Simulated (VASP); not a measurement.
# PbAu3 (Fm-3m) in VASP: a series of runs

Runs on PbAu3. Level: PBEsol. Tasks: single point, relaxation of cell and atoms.

Program: VASP 6.6.1. These are calculated values, not measurements. Logs are shortened: lines on timing, memory, paths and dates and some standing lists are left out, and cuts for length are marked.

## Step 1: The cell of the first run

The structure is cubic, space group Fm-3m (No. 225). The conventional cell has a = 6.810 Å, b = 6.810 Å, c = 6.810 Å, α = 90.00°, β = 90.00°, γ = 90.00°. Within 3.9 Å of Pb (site symmetry m-3m) lie 14 Au at 2.95 to 3.41 Å. Within 3.9 Å of Au (site symmetry -43m) lie 4 Pb at 2.95 Å and 10 Au at 2.95 to 3.41 Å. Within 3.9 Å of Au (site symmetry m-3m) lie 8 Au at 2.95 Å and 6 Pb at 3.41 Å.

## Step 2: Single point, PBEsol

Input file INCAR:

```
PREC = Accurate
ENCUT = 500
EDIFF = 1E-6
ISMEAR = -1
SIGMA = 0.05
LREAL = F
LASPH = T
NELM = 120
ALGO = Normal
ISIF = 2
LWAVE = F
LCHARG = T
GGA = PS
LELF = T
LVHAR = T
NBANDS = 32
GGA_COMPAT = F
```

Input file KPOINTS:

```
Automatic mesh
0
Gamma
  5 5 5
```

Input file POSCAR:

```
PbAu3
1.0
    0.0000000000      3.4052382563      3.4052382563
    3.4052382563      0.0000000000      3.4052382563
    3.4052382563      3.4052382563      0.0000000000
Pb Au
1 3
Direct
    0.5000000000      0.5000000000      0.5000000000
    0.7500000000      0.7500000000      0.7500000000
    0.2500000000      0.2500000000      0.2500000000
    0.0000000000      0.0000000000      0.0000000000
```

Potentials or basis: VASP PAW PBE potentials, release 64 (Pb_d, Au).

Run with:

```console
$ cat potpaw_PBE.64/Pb_d/POTCAR potpaw_PBE.64/Au/POTCAR > POTCAR
$ mpirun -np 1 vasp_std > vasp.out
```

OUTCAR:

```text
PREC = Accurate
   ENCUT = 500
   EDIFF = 1E-6
   ISMEAR = -1
   LREAL = F
   LASPH = T
   NELM = 120
   ISIF = 2
   GGA = PS

 ion  position               nearest neighbor table
   1  0.500  0.500  0.500-   3 2.95   3 2.95   3 2.95   2 2.95   3 2.95   2 2.95   2 2.95   2 2.95
                             4 3.41   4 3.41   4 3.41   4 3.41   4 3.41   4 3.41
   2  0.750  0.750  0.750-   1 2.95   1 2.95   1 2.95   1 2.95   4 2.95   4 2.95   4 2.95   4 2.95
                             3 3.41   3 3.41   3 3.41   3 3.41   3 3.41   3 3.41
   3  0.250  0.250  0.250-   4 2.95   4 2.95   4 2.95   1 2.95   4 2.95   1 2.95   1 2.95   1 2.95
                             2 3.41   2 3.41   2 3.41   2 3.41   2 3.41   2 3.41
   4  0.000  0.000  0.000-   2 2.95   2 2.95   2 2.95   2 2.95   3 2.95   3 2.95   3 2.95   3 2.95
                             1 3.41   1 3.41   1 3.41   1 3.41   1 3.41   1 3.41

  LATTYP: Found a face centered cubic cell.
 ALAT       =     6.8104765126

  Lattice vectors:

 A1 = (   0.0000000000,   3.4052382563,   3.4052382563)
 A2 = (   3.4052382563,   0.0000000000,   3.4052382563)
 A3 = (   3.4052382563,   3.4052382563,   0.0000000000)

Analysis of symmetry for initial positions (statically):
=====================================================================
 Subroutine PRICEL returns:
 Original cell was already a primitive cell.

 Routine SETGRP: Setting up the symmetry group for a
 face centered cubic supercell.

 Subroutine GETGRP returns: Found 48 space group operations
 (whereof 48 operations were pure point group operations)
 out of a pool of 48 trial point group operations.

The static configuration has the point symmetry O_h .

Analysis of symmetry for dynamics (positions and initial velocities):
=====================================================================
 Subroutine PRICEL returns:
 Original cell was already a primitive cell.

 Routine SETGRP: Setting up the symmetry group for a
 face centered cubic supercell.

 Subroutine GETGRP returns: Found 48 space group operations
 (whereof 48 operations were pure point group operations)
 out of a pool of 48 trial point group operations.

The dynamic configuration has the point symmetry O_h .

 Subroutine INISYM returns: Found 48 space group operations
 (whereof 48 operations are pure point group operations),
 and found     1 'primitive' translations

----------------------------------------------------------------------------------------

                                     Primitive cell

  volume of cell :      78.9719

  direct lattice vectors                    reciprocal lattice vectors
     0.000000000  3.405238256  3.405238256    -0.146832604  0.146832604  0.146832604
     3.405238256  0.000000000  3.405238256     0.146832604 -0.146832604  0.146832604
     3.405238256  3.405238256  0.000000000     0.146832604  0.146832604 -0.146832604

  length of vectors
     4.815734125  4.815734125  4.815734125     0.254321530  0.254321530  0.254321530

  position of ions in fractional coordinates (direct lattice)
     0.500000000  0.500000000  0.500000000
     0.750000000  0.750000000  0.750000000
     0.250000000  0.250000000  0.250000000
     0.000000000  0.000000000  0.000000000

  ion indices of the primitive-cell ions
   primitive index   ion index
                 1           1
                 2           2
                 3           3
                 4           4

----------------------------------------------------------------------------------------

 KPOINTS: Automatic mesh

Automatic generation of k-mesh.
 Grid dimensions read from file:
 generate k-points for:    5    5    5

 Generating k-lattice:

  Cartesian coordinates                     Fractional coordinates (reciprocal lattice)
    -0.029366521  0.029366521  0.029366521     0.200000000  0.000000000  0.000000000
     0.029366521 -0.029366521  0.029366521     0.000000000  0.200000000  0.000000000
     0.029366521  0.029366521 -0.029366521     0.000000000  0.000000000  0.200000000

  Length of vectors
     0.050864306  0.050864306  0.050864306

  Shift w.r.t. Gamma in fractional coordinates (k-lattice)
     0.000000000  0.000000000  0.000000000

 Subroutine IBZKPT returns following result:
 ===========================================

 Found     10 irreducible k-points:

 Following reciprocal coordinates:
            Coordinates               Weight
  0.000000  0.000000  0.000000      1.000000
  0.200000  0.000000  0.000000      8.000000
  0.400000  0.000000  0.000000      8.000000
  0.200000  0.200000  0.000000      6.000000
  0.400000  0.200000  0.000000     24.000000
 -0.400000  0.200000  0.000000     24.000000
 -0.200000  0.200000  0.000000     12.000000
  0.400000  0.400000  0.000000      6.000000
 -0.400000  0.400000  0.000000     12.000000
 -0.400000  0.400000  0.200000     24.000000
   k-points           NKPTS =     10   k-points in BZ     NKDIM =     10   number of bands    NBANDS=     32
   number of dos      NEDOS =    301   number of ions     NIONS =      4
   total plane-waves  NPLWV =  46656
   dimension x,y,z NGX =    36 NGY =   36 NGZ =   36
   dimension x,y,z NGXF=    72 NGYF=   72 NGZF=   72
   ions per type =               1   3
   NGX,Y,Z   is equivalent  to a cutoff of  12.43, 12.43, 12.43 a.u.
   NGXF,Y,Z  is equivalent  to a cutoff of  24.86, 24.86, 24.86 a.u.
 SYSTEM =  unknown system
   PREC   = accura    normal or accurate (medium, high low for compatibility)
   ISTART =      0    job   : 0-new  1-cont  2-samecut
   ICHARG =      2    charge: 1-file 2-atom 10-const
   ISPIN  =      1    spin polarized calculation?
   LNONCOLLINEAR =      F non collinear calculations
   LSORBIT =      F    spin-orbit coupling
   LASPH  =      T    aspherical Exc in radial PAW
   ENCUT  =  500.0 eV  36.75 Ry    6.06 a.u.   8.78  8.78  8.78*2*pi/ulx,y,z
   NELM   =    120;   NELMIN=  2; NELMDL= -5     # of ELM steps
   EDIFF  = 0.1E-05   stopping-criterion for ELM
   LREAL  =      F    real-space projection
   EDIFFG = 0.1E-04   stopping-criterion for IOM
   NSW    =      0    number of steps for IOM
   IBRION =     -1    ionic relax: 0-MD 1-quasi-New 2-CG
   NFREE  =      0    steps in history (QN), initial steepest desc. (CG)
   ISIF   =      2    stress and relaxation
   ISYM   =      2    0-nonsym 1-usesym 2-fastsym
   POTIM  = 0.5000    time-step for ionic-motion
   TEBEG  =    0.0;   TEEND  =   0.0 temperature during run
   PSTRESS=    0.0 pullay stress
   NELECT =      47.0000    total number of electrons
   NUPDOWN=      -1.0000    fix difference up-down
   EMIN   =  10.00;   EMAX   =-10.00  energy-range for DOS
   EFERMI =   0.00;   METHOD = LEGACY
   ISMEAR =    -1;   SIGMA  =   0.05  broadening in eV -4-tet -1-fermi 0-gaus
   EFERMI_NEDOS =   21; number of points for ismear=-14 and -15
   IALGO  =     38    algorithm
   IMIX   =      4    mixing-type and parameters
     AMIX     =   0.40;   BMIX     =  1.00
     AMIX_MAG =   1.60;   BMIX_MAG =  1.00
  volume/ion in A,a.u.               =      19.74       133.23
  Fermi-wavevector in a.u.,A,eV,Ry     =   1.377051  2.602249 25.800303  1.896269
  Thomas-Fermi vector in A             =   2.502239
   LORBIT       =      0    0 simple, 1 ext, 2 COOP (PROOUT), +10 PAW based schemes
   GGA     = PS    functional components
   LHFCALC =     F    Hartree Fock is set to
   AEXX    =    0.0000 exact exchange contribution
   IVDW    =     0    specifies the selected vdW correction
   LEPSILON=     F    determine dielectric tensor
   LRPA    =     F    only Hartree local field effects (RPA)
 non-spin polarized calculation
  energy-cutoff  :      500.00
  volume of cell :       78.97
 maximum number of plane-waves:      2018
   NGX = 17   NGY = 17   NGZ = 17

 number of electron      47.0000011 magnetization

 Free energy of the ion-electron system (eV)
  ---------------------------------------------------
  ext. energy  EPLUGINS =         0.00000000
  ---------------------------------------------------
  free energy    TOTEN  =       -15.36096779 eV

  energy without entropy =      -15.33099569  energy(sigma->0) =      -15.34598174

 E-fermi :   9.1533     XC(G=0): -12.1702

 val. band max:        9.1124974748   @ k =   0.4000   0.2000   0.0000
 cond. band min:       9.1784086360   @ k =  -0.4000   0.4000   0.0000
 fundamental gap:      0.0659111612
 Fermi energy:         9.1533387060

 k-point     1 :       0.0000    0.0000    0.0000
  band No.  band energies     occupation
      1      -7.9965      2.00000
      2      -7.9965      2.00000
      3      -7.9965      2.00000
      4      -7.9481      2.00000
      5      -7.9481      2.00000
      6      -2.4090      2.00000
[... 24 lines left out ...]
     31      14.1809      0.00000
     32      14.1809      0.00000

 k-point     2 :       0.2000    0.0000    0.0000
  band No.  band energies     occupation
      1      -8.0010      2.00000
      2      -7.9948      2.00000
      3      -7.9948      2.00000
      4      -7.9444      2.00000
      5      -7.9444      2.00000
      6      -2.0203      2.00000
[... 24 lines left out ...]
     31      15.3219      0.00000
     32      16.4815      0.00000

 k-point     3 :       0.4000    0.0000    0.0000
  band No.  band energies     occupation
      1      -8.0082      2.00000
      2      -7.9923      2.00000
      3      -7.9923      2.00000
      4      -7.9381      2.00000
      5      -7.9381      2.00000
      6      -1.1312      2.00000
[... 24 lines left out ...]
     31      17.5016      0.00000
     32      18.6846      0.00000

 k-point     4 :       0.2000    0.2000    0.0000
  band No.  band energies     occupation
      1      -8.0061      2.00000
      2      -7.9924      2.00000
      3      -7.9924      2.00000
      4      -7.9468      2.00000
      5      -7.9414      2.00000
      6      -1.8966      2.00000
[... 24 lines left out ...]
     31      16.7873      0.00000
     32      16.7873      0.00000

 k-point     5 :       0.4000    0.2000    0.0000
  band No.  band energies     occupation
      1      -8.0109      2.00000
      2      -7.9924      2.00000
      3      -7.9896      2.00000
      4      -7.9451      2.00000
      5      -7.9356      2.00000
      6      -1.1905      2.00000
[... 24 lines left out ...]
     31      18.2606      0.00000
     32      18.7777      0.00000

 k-point     6 :      -0.4000    0.2000    0.0000
  band No.  band energies     occupation
      1      -8.0065      2.00000
      2      -7.9970      2.00000
      3      -7.9900      2.00000
      4      -7.9415      2.00000
      5      -7.9351      2.00000
      6      -0.8098      2.00000
[... 24 lines left out ...]
     31      17.2814      0.00000
     32      19.9704      0.00000

 k-point     7 :      -0.2000    0.2000    0.0000
  band No.  band energies     occupation
      1      -8.0041      2.00000
      2      -7.9948      2.00000
      3      -7.9932      2.00000
      4      -7.9410      2.00000
      5      -7.9406      2.00000
      6      -1.4626      2.00000
[... 24 lines left out ...]
     31      17.5498      0.00000
     32      19.1650      0.00000

 k-point     8 :       0.4000    0.4000    0.0000
  band No.  band energies     occupation
      1      -8.0222      2.00000
      2      -7.9860      2.00000
      3      -7.9860      2.00000
      4      -7.9524      2.00000
      5      -7.9306      2.00000
      6      -0.8614      2.00000
[... 24 lines left out ...]
     31      19.1481      0.00000
     32      19.1482      0.00000

 k-point     9 :      -0.4000    0.4000    0.0000
  band No.  band energies     occupation
      1      -8.0178      2.00000
      2      -7.9905      2.00000
      3      -7.9863      2.00000
      4      -7.9503      2.00000
      5      -7.9304      2.00000
      6      -0.6438      2.00000
[... 24 lines left out ...]
     31      18.4390      0.00000
     32      19.0522      0.00000

 k-point    10 :      -0.4000    0.4000    0.2000
  band No.  band energies     occupation
      1      -8.0097      2.00000
      2      -7.9981      2.00000
      3      -7.9863      2.00000
      4      -7.9468      2.00000
      5      -7.9324      2.00000
      6      -0.7256      2.00000
[... 24 lines left out ...]
     31      18.4228      0.00000
     32      19.0045      0.00000

------------------------ aborting loop because EDIFF is reached ----------------------------------------

  FORCE on cell =-STRESS in cart. coord.  units (eV):
  Direction    XX          YY          ZZ          XY          YZ          ZX
  --------------------------------------------------------------------------------------
  -------------------------------------------------------------------------------------
  Total       -0.0539785     -0.0539785     -0.0539785     -0.0000000      0.0000000     -0.0000000
  in kB       -1.0951123     -1.0951123     -1.0951123     -0.0000000      0.0000000     -0.0000000
  external PRESSURE =      -1.0951123 kB  Pullay stress =       0.0000000 kB

 VOLUME and BASIS-vectors are now :
 -----------------------------------------------------------------------------
  energy-cutoff  :      500.00
  volume of cell :       78.97
      direct lattice vectors                 reciprocal lattice vectors
     0.000000000  3.405238256  3.405238256    -0.146832604  0.146832604  0.146832604
     3.405238256  0.000000000  3.405238256     0.146832604 -0.146832604  0.146832604
     3.405238256  3.405238256  0.000000000     0.146832604  0.146832604 -0.146832604

 POSITION                                       TOTAL-FORCE (eV/Angst)
 -----------------------------------------------------------------------------------
      3.40524      3.40524      3.40524        -0.000000      0.000000      0.000000
      5.10786      5.10786      5.10786        -0.000000     -0.000000      0.000000
      1.70262      1.70262      1.70262         0.000000      0.000000     -0.000000
      0.00000      0.00000      0.00000        -0.000000      0.000000      0.000000
 -----------------------------------------------------------------------------------
    total drift:                                0.000000      0.000000      0.000000

  FREE ENERGIE OF THE ION-ELECTRON SYSTEM (eV)
  ---------------------------------------------------
  free  energy   TOTEN  =       -15.3609677872 eV

  energy  without entropy=      -15.3309956940  energy(sigma->0) =      -15.34598174
```

Wall time 27 s (1 thread of Intel Xeon Platinum 8259CL at 2.50GHz (Skylake/Cascade Lake), shared host); peak memory 0.21 GiB.

Results:

- Free energy: -15.3610 eV
- Pressure: -0.1 GPa
- Band gap on the k mesh: zero (an odd number of electrons rules out a gap without spin polarisation)

Levels at points of the mesh, in eV from the Fermi level:
| k point | band 19 | band 20 | band 21 | band 22 | band 23 | band 24 | band 25 | band 26 | band 27 | band 28 |
| --- | --- | --- | --- | --- | --- | --- | --- | --- | --- | --- |
| (0.00, 0.00, 0.00) | -3.42 | -3.41 | -3.41 | -2.69 | 1.06 | 2.39 | 2.39 | 2.39 | 4.06 | 4.06 |

Caveat: the PAW data sets were made with another functional, which shifts forces and pressure a little; spin-orbit coupling is left out, which moves the levels of the heavy elements.

## Step 3: Relaxation of cell and atoms, PBEsol

This run uses another cell than the first one, of 21.11 Å³/atom.

Input file INCAR:

```
ALGO = Normal
EDIFF = 1E-7
EDIFFG = -0.01
ENCUT = 500
GGA = PS
GGA_COMPAT = F
IBRION = 2
ISIF = 3
ISMEAR = -1
LASPH = T
LCHARG = F
LREAL = F
LWAVE = F
NELM = 120
NELMIN = 4
NSW = 80
PREC = Accurate
SIGMA = 0.05
```

Input file KPOINTS:

```
k-points
0
Gamma
  5 5 5
```

Input file POSCAR:

```
PbAu3
1.0
    0.0000000000      3.4819960000      3.4819960000
    3.4819960000      0.0000000000      3.4819960000
    3.4819960000      3.4819960000      0.0000000000
Pb Au
1 3
Direct
    0.5000000000      0.5000000000      0.5000000000
    0.7500000000      0.7500000000      0.7500000000
    0.2500000000      0.2500000000      0.2500000000
    0.0000000000      0.0000000000      0.0000000000
```

Potentials or basis: VASP PAW PBE potentials, release 64 (Pb_d, Au).

Run with:

```console
$ cat potpaw_PBE.64/Pb_d/POTCAR potpaw_PBE.64/Au/POTCAR > POTCAR
$ mpirun -np 1 vasp_std > vasp.out
```

Wall time 62 s (1 thread of Intel Xeon Platinum 8259CL at 2.50GHz (Skylake/Cascade Lake), shared host); peak memory 0.22 GiB.

It converged, with:

| Item | Value |
| --- | --- |
| Free energy | -15.3648 eV |
| Relaxed volume | 19.73 Å³/atom |
| Relaxed cell | a = 4.815 Å, b = 4.815 Å, c = 4.815 Å, α = 60.00°, β = 60.00°, γ = 60.00° |
| Space group after relaxing (to 0.1 Å) | Fm-3m (No. 225) |
| Energy gained by relaxing | 26.2 meV/atom |
| Ionic steps | 3 |
| Pressure after relaxing | 0.0 GPa |
| Band gap on the k mesh | zero (an odd number of electrons rules out a gap without spin polarisation) |

The path:
| step | energy change (eV) | largest force (eV/Å) | pressure (GPa) | volume (Å³) |
| --- | --- | --- | --- | --- |
| 1 | 0.0000 | 0.0000 | -5.65 | 84.43 |
| 2 | -0.0587 | 0.0000 | 4.85 | 75.66 |
| 3 | -0.1047 | 0.0000 | -0.04 | 78.93 |

Final structure:
```
Pb Au
1.0
     0.00000    3.40457    3.40457
     3.40457    0.00000    3.40457
     3.40457    3.40457    0.00000
Pb Au
1 3
Direct
  0.50000 0.50000 0.50000
  0.75000 0.75000 0.75000
  0.25000 0.25000 0.25000
  0.00000 0.00000 0.00000
```

Levels at points of the mesh, in eV from the Fermi level:
| k point | band 21 | band 22 | band 23 | band 24 | band 25 | band 26 |
| --- | --- | --- | --- | --- | --- | --- |
| (0.00, 0.00, 0.00) | -3.41 | -2.69 | 1.07 | 2.40 | 2.40 | 2.40 |

Caveat: the PAW data sets were made with another functional, which shifts forces and pressure a little; spin-orbit coupling is left out, which moves the levels of the heavy elements.

The gap in the log of VASP goes by the Fermi energy; the results here count the filled bands.